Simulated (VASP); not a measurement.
# Electronic screening in RaF2, part 4 of 4

Wanted: eps infinity of RaF2, and its cost. The cell is of the fluorite type, one of the forms listed for this formula. The start is a cell from a database of measured crystal structures.

VASP 6.6.1, plane waves and PAW; the level of theory is named at each step.

So far, mean electronic dielectric tensor with local fields: step 3 (DFPT at PBE) 2.39; step 4 (finite field at PBE) 2.39.

The database entry behind the starting cell is an old determination (1936), so it need not match the best structure at ambient conditions.

## Step 5: Finite field at r2SCAN

This step: r2SCAN; plane waves and PAW (Ra_sv, F) (VASP 6.6.1).

Perturbation theory isn't at hand for every functional, but a small finite field (LCALCEPS) is; this run is at r2SCAN.

File INCAR:

```
SYSTEM = RaF2
PREC = Accurate
ENCUT = 520
EDIFF = 1E-08
NELM = 100
ISMEAR = 0
SIGMA = 0.01
LREAL = .FALSE.
ALGO = Normal
METAGGA = R2SCAN
LASPH = .TRUE.
NBANDS = 18
LWAVE = .FALSE.
LCHARG = .FALSE.
KPAR = 8
LCALCEPS = .TRUE.
EFIELD_PEAD = 0.005 0.005 0.005
```

File POSCAR:

```
RaF2
1.0
    0.0000000000      3.1840000000      3.1840000000
    3.1840000000      0.0000000000      3.1840000000
    3.1840000000      3.1840000000      0.0000000000
Ra F
1 2
Direct
    0.0000000000      0.0000000000      0.0000000000
    0.7500000000      0.7500000000      0.7500000000
    0.2500000000      0.2500000000      0.2500000000
```

File KPOINTS:

```
Automatic mesh
0
Gamma
8 8 8
0 0 0
```

PAW data sets: Ra_sv and F (PBE family, release 64).

Launch:

```bash
$ mpirun -np 8 vasp_std
```

Log:

```text
[banner, memory and clock lines left out]
running    8 mpi-ranks, on    1 nodes
 distrk:  each k-point on    1 cores,    8 groups
 distr:  one band on    1 cores,    1 groups

 POSCAR found type information on POSCAR RaF
 POSCAR found :  2 types and       3 ions
 [... a notice as in an earlier step ...]

|                                                                             |
|               ----> ADVICE to this user running VASP <----                  |
|                                                                             |
|     You enforced a specific xc type in the INCAR file but a different       |
|     [... a line on the potential file left out ...]
|     I HOPE YOU KNOW WHAT YOU ARE DOING!                                     |
|                                                                             |

 LDA part: xc-table for (None), standard interpolation
 POSCAR, INCAR and KPOINTS ok, starting setup
 FFT: planning ... GRIDC
 FFT: planning ... GRID_SOFT
 FFT: planning ... GRID
 WAVECAR not read
 entering main loop
       N       E                     dE             d eps       ncg     rms          rms(c)
DAV:   1     0.159999607535E+03    0.16000E+03   -0.11879E+04  1044   0.125E+03
DAV:   2    -0.751380532884E+02   -0.23514E+03   -0.22787E+03  1396   0.316E+02
DAV:   3    -0.916204259054E+02   -0.16482E+02   -0.16449E+02  1358   0.999E+01
DAV:   4    -0.919542009381E+02   -0.33378E+00   -0.33356E+00  1658   0.149E+01
DAV:   5    -0.919632919156E+02   -0.90910E-02   -0.90901E-02  1460   0.165E+00    0.972E+00
DAV:   6    -0.827828479141E+02    0.91804E+01   -0.33391E+00  1144   0.181E+01    0.272E+00
DAV:   7    -0.828736665442E+02   -0.90819E-01   -0.18275E+00  1338   0.922E+00    0.717E+00
DAV:   8    -0.828850245586E+02   -0.11358E-01   -0.60740E-02  1508   0.182E+00    0.817E+00
DAV:   9    -0.839228383160E+02   -0.10378E+01   -0.37666E+00  1142   0.128E+01    0.116E+01
DAV:  10    -0.831999167016E+02    0.72292E+00   -0.11947E+01  1100   0.243E+01    0.310E+01
DAV:  11    -0.829138966174E+02    0.28602E+00   -0.95139E-01  1096   0.803E+00    0.213E+01
DAV:  12    -0.829176000619E+02   -0.37034E-02   -0.53510E-02  1206   0.163E+00    0.134E+01
DAV:  13    -0.828953451017E+02    0.22255E-01   -0.43031E-02  1184   0.158E+00    0.430E+00
DAV:  14    -0.828912147989E+02    0.41303E-02   -0.13612E-02  1470   0.841E-01    0.328E-01
DAV:  15    -0.828893861172E+02    0.18287E-02   -0.61417E-03  1270   0.559E-01    0.359E-01
DAV:  16    -0.828893404813E+02    0.45636E-04   -0.16630E-03  1270   0.290E-01    0.104E+00
DAV:  17    -0.828893226554E+02    0.17826E-04   -0.10235E-04  1344   0.750E-02    0.692E-01
DAV:  18    -0.828893014980E+02    0.21157E-04   -0.64310E-05  1260   0.561E-02    0.949E-02
DAV:  19    -0.828892996504E+02    0.18476E-05   -0.87242E-06  1548   0.215E-02    0.142E-02
DAV:  20    -0.828892984705E+02    0.11800E-05   -0.29397E-06  1200   0.127E-02    0.345E-02
DAV:  21    -0.828892984365E+02    0.33976E-07   -0.96154E-07  1278   0.701E-03    0.102E-02
DAV:  22    -0.828892984727E+02   -0.36157E-07   -0.18854E-07  1606   0.301E-03    0.458E-03
DAV:  23    -0.828892984606E+02    0.12020E-07   -0.50603E-09   722   0.598E-04    0.190E-03
DAV:  24    -0.828892984484E+02    0.12251E-07   -0.95681E-09   648   0.747E-04    0.480E-04
DAV:  25    -0.828892984415E+02    0.68694E-08   -0.93295E-10   624   0.280E-04
       N       E                     dE             d eps       ncg     rms          rms(c)
SDA:   1    -0.828892984268E+02   -0.82889E+02   -0.16780E-09  2700   0.420E-09   0.000E+00
DMP:   2    -0.828892984269E+02   -0.16371E-09   -0.15927E-09  2700   0.318E-09   0.210E-09
 final diagonalization occupied
 p_tot=(  0.619E-10  0.296E-09  0.870E-10 )
       N       E                     dE             d eps       ncg     rms          rms(c)
 p_tot=(  0.619E-10  0.296E-09  0.870E-10 )
dp_tot=(  0.000E+00  0.000E+00  0.000E+00 )  diag[e(oo)]=(  1.00000    ---      ---   )
SDA:   1    -0.828892984270E+02   -0.25830E-09   -0.62059E-05  2700   0.155E-04   0.000E+00
 p_tot=(  0.124E-02  0.122E-08  0.115E-08 )
dp_tot=(  0.124E-02  0.927E-09  0.106E-08 )  diag[e(oo)]=(  1.69579    ---      ---   )
DMP:   2    -0.828893026556E+02   -0.42286E-05   -0.23375E-05  2700   0.292E-05   0.562E-05
 p_tot=(  0.234E-02  0.417E-09  0.464E-09 )
dp_tot=(  0.234E-02  0.121E-09  0.377E-09 )  diag[e(oo)]=(  2.30949    ---      ---   )
DMP:   3    -0.828893036314E+02   -0.97581E-06   -0.42115E-06  2700   0.155E-05  -0.964E-06
 p_tot=(  0.273E-02 -0.189E-08 -0.183E-08 )
dp_tot=(  0.273E-02 -0.219E-08 -0.192E-08 )  diag[e(oo)]=(  2.52892    ---      ---   )
DMP:   4    -0.828893037297E+02   -0.98260E-07   -0.44047E-06  2700   0.139E-05  -0.560E-06
 p_tot=(  0.262E-02 -0.371E-08 -0.371E-08 )
dp_tot=(  0.262E-02 -0.401E-08 -0.380E-08 )  diag[e(oo)]=(  2.46864    ---      ---   )
DMP:   5    -0.828893039605E+02   -0.23080E-06   -0.25231E-06  2700   0.604E-06   0.515E-07
 p_tot=(  0.241E-02 -0.388E-08 -0.391E-08 )
dp_tot=(  0.241E-02 -0.417E-08 -0.400E-08 )  diag[e(oo)]=(  2.34840    ---      ---   )
DMP:   6    -0.828893040842E+02   -0.12377E-06   -0.11696E-06  2700   0.299E-06  -0.123E-07
 p_tot=(  0.229E-02 -0.286E-08 -0.288E-08 )
dp_tot=(  0.229E-02 -0.316E-08 -0.297E-08 )  diag[e(oo)]=(  2.28328    ---      ---   )
DMP:   7    -0.828893041367E+02   -0.52456E-07   -0.55697E-07  2700   0.155E-06  -0.295E-07
 p_tot=(  0.227E-02 -0.181E-08 -0.180E-08 )
dp_tot=(  0.227E-02 -0.210E-08 -0.188E-08 )  diag[e(oo)]=(  2.27430    ---      ---   )
DMP:   8    -0.828893041624E+02   -0.25728E-07   -0.35085E-07  2700   0.937E-07  -0.115E-07
 p_tot=(  0.229E-02 -0.141E-08 -0.139E-08 )
dp_tot=(  0.229E-02 -0.171E-08 -0.148E-08 )  diag[e(oo)]=(  2.28499    ---      ---   )
DMP:   9    -0.828893041813E+02   -0.18854E-07   -0.19508E-07  2700   0.452E-07   0.683E-08
 p_tot=(  0.231E-02 -0.160E-08 -0.158E-08 )
dp_tot=(  0.231E-02 -0.189E-08 -0.167E-08 )  diag[e(oo)]=(  2.29318    ---      ---   )
DMP:  10    -0.828893041916E+02   -0.10300E-07   -0.96040E-08  2700   0.234E-07   0.125E-08
 p_tot=(  0.231E-02 -0.193E-08 -0.193E-08 )
dp_tot=(  0.231E-02 -0.223E-08 -0.202E-08 )  diag[e(oo)]=(  2.29569    ---      ---   )
DMP:  11    -0.828893041967E+02   -0.51359E-08   -0.57138E-08  2700   0.132E-07   0.205E-08
 final diagonalization full
 p_tot=(  0.231E-02 -0.212E-08 -0.213E-08 )
dp_tot=(  0.231E-02 -0.241E-08 -0.222E-08 )  diag[e(oo)]=(  2.29541    ---      ---   )
       N       E                     dE             d eps       ncg     rms          rms(c)
SDA:   1    -0.828892984107E+02    0.57809E-05   -0.90686E-09  2700   0.227E-08   0.000E+00
DMP:   2    -0.828892984277E+02   -0.16975E-07   -0.18593E-09  2700   0.781E-09  -0.827E-09
DMP:   3    -0.828892984277E+02   -0.19099E-10   -0.15758E-09  2700   0.332E-09   0.162E-09
 final diagonalization occupied
 p_tot=( -0.754E-06  0.838E-08 -0.555E-06 )
       N       E                     dE             d eps       ncg     rms          rms(c)
 p_tot=( -0.754E-06  0.838E-08 -0.555E-06 )
dp_tot=(  0.000E+00  0.000E+00  0.000E+00 )  diag[e(oo)]=(    ---    1.00000    ---   )
SDA:   1    -0.828892984278E+02   -0.12506E-09   -0.62058E-05  2700   0.155E-04   0.000E+00
 p_tot=( -0.321E-06  0.124E-02 -0.231E-06 )
dp_tot=(  0.433E-06  0.124E-02  0.325E-06 )  diag[e(oo)]=(    ---    1.69579    ---   )
DMP:   2    -0.828893026555E+02   -0.42277E-05   -0.23375E-05  2700   0.292E-05   0.562E-05
 p_tot=(  0.150E-06  0.234E-02  0.135E-06 )
dp_tot=(  0.904E-06  0.234E-02  0.691E-06 )  diag[e(oo)]=(    ---    2.30948    ---   )
DMP:   3    -0.828893036315E+02   -0.97596E-06   -0.42114E-06  2700   0.155E-05  -0.964E-06
 p_tot=(  0.273E-06  0.273E-02  0.233E-06 )
dp_tot=(  0.103E-05  0.273E-02  0.788E-06 )  diag[e(oo)]=(    ---    2.52891    ---   )
DMP:   4    -0.828893037300E+02   -0.98559E-07   -0.44047E-06  2700   0.139E-05  -0.560E-06
 p_tot=(  0.141E-06  0.262E-02  0.125E-06 )
dp_tot=(  0.895E-06  0.262E-02  0.681E-06 )  diag[e(oo)]=(    ---    2.46864    ---   )
DMP:   5    -0.828893039605E+02   -0.23043E-06   -0.25231E-06  2700   0.604E-06   0.515E-07
 p_tot=( -0.637E-08  0.241E-02  0.151E-08 )
dp_tot=(  0.748E-06  0.241E-02  0.557E-06 )  diag[e(oo)]=(    ---    2.34840    ---   )
DMP:   6    -0.828893040844E+02   -0.12392E-06   -0.11696E-06  2700   0.299E-06  -0.123E-07
 p_tot=( -0.581E-07  0.229E-02 -0.474E-07 )
dp_tot=(  0.696E-06  0.229E-02  0.508E-06 )  diag[e(oo)]=(    ---    2.28327    ---   )
DMP:   7    -0.828893041371E+02   -0.52657E-07   -0.55697E-07  2700   0.155E-06  -0.295E-07
 p_tot=( -0.381E-07  0.227E-02 -0.367E-07 )
dp_tot=(  0.716E-06  0.227E-02  0.519E-06 )  diag[e(oo)]=(    ---    2.27429    ---   )
DMP:   8    -0.828893041624E+02   -0.25365E-07   -0.35085E-07  2700   0.937E-07  -0.115E-07
 p_tot=( -0.478E-08  0.229E-02 -0.111E-07 )
dp_tot=(  0.749E-06  0.229E-02  0.544E-06 )  diag[e(oo)]=(    ---    2.28499    ---   )
DMP:   9    -0.828893041814E+02   -0.18944E-07   -0.19508E-07  2700   0.452E-07   0.683E-08
 p_tot=(  0.119E-07  0.231E-02  0.431E-08 )
dp_tot=(  0.766E-06  0.231E-02  0.560E-06 )  diag[e(oo)]=(    ---    2.29318    ---   )
DMP:  10    -0.828893041913E+02   -0.99467E-08   -0.96038E-08  2700   0.234E-07   0.125E-08
 final diagonalization full
 p_tot=(  0.141E-07  0.231E-02  0.853E-08 )
dp_tot=(  0.768E-06  0.231E-02  0.564E-06 )  diag[e(oo)]=(    ---    2.29568    ---   )
       N       E                     dE             d eps       ncg     rms          rms(c)
SDA:   1    -0.828892984109E+02    0.57705E-05   -0.88856E-09  2700   0.222E-08   0.000E+00
DMP:   2    -0.828892984276E+02   -0.16694E-07   -0.20633E-09  2700   0.808E-09  -0.765E-09
DMP:   3    -0.828892984277E+02   -0.16007E-09   -0.16006E-09  2700   0.330E-09   0.185E-09
 final diagonalization occupied
 p_tot=( -0.535E-06 -0.729E-06  0.841E-08 )
       N       E                     dE             d eps       ncg     rms          rms(c)
 p_tot=( -0.535E-06 -0.729E-06  0.841E-08 )
dp_tot=(  0.000E+00  0.000E+00  0.000E+00 )  diag[e(oo)]=(    ---      ---    1.00000 )
SDA:   1    -0.828892984280E+02   -0.43019E-09   -0.62059E-05  2700   0.155E-04   0.000E+00
 p_tot=( -0.297E-06 -0.311E-06  0.124E-02 )
dp_tot=(  0.238E-06  0.418E-06  0.124E-02 )  diag[e(oo)]=(    ---      ---    1.69579 )
DMP:   2    -0.828893026556E+02   -0.42276E-05   -0.23375E-05  2700   0.292E-05   0.562E-05
 p_tot=(  0.727E-07  0.164E-06  0.234E-02 )
dp_tot=(  0.608E-06  0.893E-06  0.234E-02 )  diag[e(oo)]=(    ---      ---    2.30948 )
DMP:   3    -0.828893036311E+02   -0.97551E-06   -0.42114E-06  2700   0.155E-05  -0.964E-06
 p_tot=(  0.206E-06  0.295E-06  0.273E-02 )
dp_tot=(  0.741E-06  0.102E-05  0.273E-02 )  diag[e(oo)]=(    ---      ---    2.52892 )
DMP:   4    -0.828893037301E+02   -0.98944E-07   -0.44047E-06  2700   0.139E-05  -0.560E-06
 p_tot=(  0.119E-06  0.161E-06  0.262E-02 )
dp_tot=(  0.654E-06  0.890E-06  0.262E-02 )  diag[e(oo)]=(    ---      ---    2.46864 )
DMP:   5    -0.828893039601E+02   -0.22998E-06   -0.25230E-06  2700   0.604E-06   0.515E-07
 p_tot=( -0.101E-08  0.361E-08  0.241E-02 )
dp_tot=(  0.534E-06  0.732E-06  0.241E-02 )  diag[e(oo)]=(    ---      ---    2.34840 )
DMP:   6    -0.828893040839E+02   -0.12389E-06   -0.11696E-06  2700   0.299E-06  -0.123E-07
 p_tot=( -0.489E-07 -0.571E-07  0.229E-02 )
dp_tot=(  0.486E-06  0.672E-06  0.229E-02 )  diag[e(oo)]=(    ---      ---    2.28327 )
DMP:   7    -0.828893041363E+02   -0.52325E-07   -0.55697E-07  2700   0.155E-06  -0.295E-07
 p_tot=( -0.337E-07 -0.409E-07  0.227E-02 )
dp_tot=(  0.502E-06  0.688E-06  0.227E-02 )  diag[e(oo)]=(    ---      ---    2.27429 )
DMP:   8    -0.828893041616E+02   -0.25284E-07   -0.35083E-07  2700   0.937E-07  -0.115E-07
 p_tot=( -0.370E-08 -0.797E-08  0.229E-02 )
dp_tot=(  0.532E-06  0.721E-06  0.229E-02 )  diag[e(oo)]=(    ---      ---    2.28499 )
DMP:   9    -0.828893041806E+02   -0.19072E-07   -0.19507E-07  2700   0.452E-07   0.682E-08
 p_tot=(  0.117E-07  0.951E-08  0.231E-02 )
dp_tot=(  0.547E-06  0.738E-06  0.231E-02 )  diag[e(oo)]=(    ---      ---    2.29318 )
DMP:  10    -0.828893041909E+02   -0.10295E-07   -0.96036E-08  2700   0.234E-07   0.125E-08
 p_tot=(  0.123E-07  0.126E-07  0.231E-02 )
dp_tot=(  0.548E-06  0.741E-06  0.231E-02 )  diag[e(oo)]=(    ---      ---    2.29568 )
DMP:  11    -0.828893041965E+02   -0.55843E-08   -0.57135E-08  2700   0.132E-07   0.205E-08
 final diagonalization full
 p_tot=(  0.791E-08  0.104E-07  0.231E-02 )
dp_tot=(  0.543E-06  0.739E-06  0.231E-02 )  diag[e(oo)]=(    ---      ---    2.29540 )
   1 F= -.82889304E+02 E0= -.82889304E+02  d E =-.674763E-33
```

It took 25 min on 8 MPI ranks of AMD EPYC 7R43, shared host; peak memory 6.9 GiB; 3.3 h of CPU time.

Parts of OUTCAR (step 5):

```text
   NELECT =      24.0000    total number of electrons

 Total electronic dipole moment: p[elc]=(     0.00000     0.00000     0.00231 ) |e| Angst

 MACROSCOPIC STATIC DIELECTRIC TENSOR (including local field effects)
 ------------------------------------------------------
           2.295495    -0.000000    -0.000000
           0.000000     2.295495     0.000000
          -0.000000    -0.000000     2.295495
 ------------------------------------------------------

 BORN EFFECTIVE CHARGES (including local field effects) (in |e|, cummulative output)
 ---------------------------------------------------------------------------------
 ion    1
    1     2.68943    -0.00000    -0.00000
    2     0.00000     2.68943    -0.00000
    3     0.00000     0.00000     2.68943
 ion    2
    1    -1.34472     0.00000     0.00000
    2     0.00000    -1.34472     0.00000
    3     0.00000     0.00000    -1.34472
 ion    3
    1    -1.34472     0.00000     0.00000
    2     0.00000    -1.34472     0.00000
    3     0.00000     0.00000    -1.34472

  Total        0.2174476      0.2174476      0.2174476      0.0000000      0.0000000      0.0000000
  in kB        5.3965478      5.3965478      5.3965478      0.0000000      0.0000000      0.0000000
  external PRESSURE =       5.3965478 kB  Pullay stress =       0.0000000 kB

 POSITION                                       TOTAL-FORCE (eV/Angst)
 -----------------------------------------------------------------------------------
      0.00000      0.00000      0.00000        -0.000000     -0.000000      0.000000
      4.77600      4.77600      4.77600        -0.000000     -0.000000     -0.000000
      1.59200      1.59200      1.59200         0.000000      0.000000      0.000000
 -----------------------------------------------------------------------------------
    total drift:                                0.000000      0.000000      0.000000

[... 10 parts as in an earlier step ...]

[... 3 further parts left out ...]
```

The PAW data sets were made with PBE, which is usual practice but a small mismatch for other functionals.

Electronic dielectric tensor with local fields:

```
2.30 0.00 0.00
0.00 2.30 0.00
0.00 0.00 2.30
```

Born effective charge (e), principal values of the symmetric part by kind of site:

```csv
atom,atoms with these values,low,middle,high,mean
Ra1,1,2.69,2.69,2.69,2.69
F2,2,-1.34,-1.34,-1.34,-1.34
```

In full for Ra1:

```
2.69 0.00 0.00
0.00 2.69 0.00
0.00 0.00 2.69
```

The mean electronic (clamped-ion) dielectric constant is 2.30, -3.8 % against the run before.

## Step 6: Summary

This step: electronic dielectric tensor, PBE, r2SCAN; plane waves and PAW (VASP 6.6.1).

This step runs nothing: it gathers the runs above.

Cost is wall time times ranks on a shared host. ε, by row:

```csv
functional,method,k mesh,gap on the mesh (eV),eps xx,eps yy,eps zz,cost (core minutes)
PBE,DFPT,8x8x8,6.053,2.387,2.387,2.387,22.53
PBE,finite field,8x8x8,6.053,2.387,2.387,2.387,177.9
r2SCAN,finite field,8x8x8,6.635,2.295,2.295,2.295,196.6
```

## Step 7: What came out

| Property | Result |
| --- | --- |
| DFPT at PBE | gap 6.05 eV, eps 2.39 |
| finite field at PBE | gap 6.05 eV, eps 2.39 |
| finite field at r2SCAN | gap 6.63 eV, eps 2.30 |

The mean electronic dielectric constant spans 2.30 to 2.39 over these levels. From PBE to r2SCAN the gap grows by 0.58 eV and the mean dielectric constant goes from 2.39 to 2.30. Perturbation theory and finite fields have different mesh errors, so levels are best compared within one method. Ions are clamped.

[Lines on the potential files, build, host, timing and source positions are cut from VASP's logs without a mark.]

[Logs are printed without paths, hosts, clocks, repeated set-up lines and the standing remarks that a program may print on its own settings, such as how far it seeks lower states.]

[Hosts, paths, dates, database ids (printed as entryN), source tags and the programs' standing remarks are cut or masked in the printed files.]
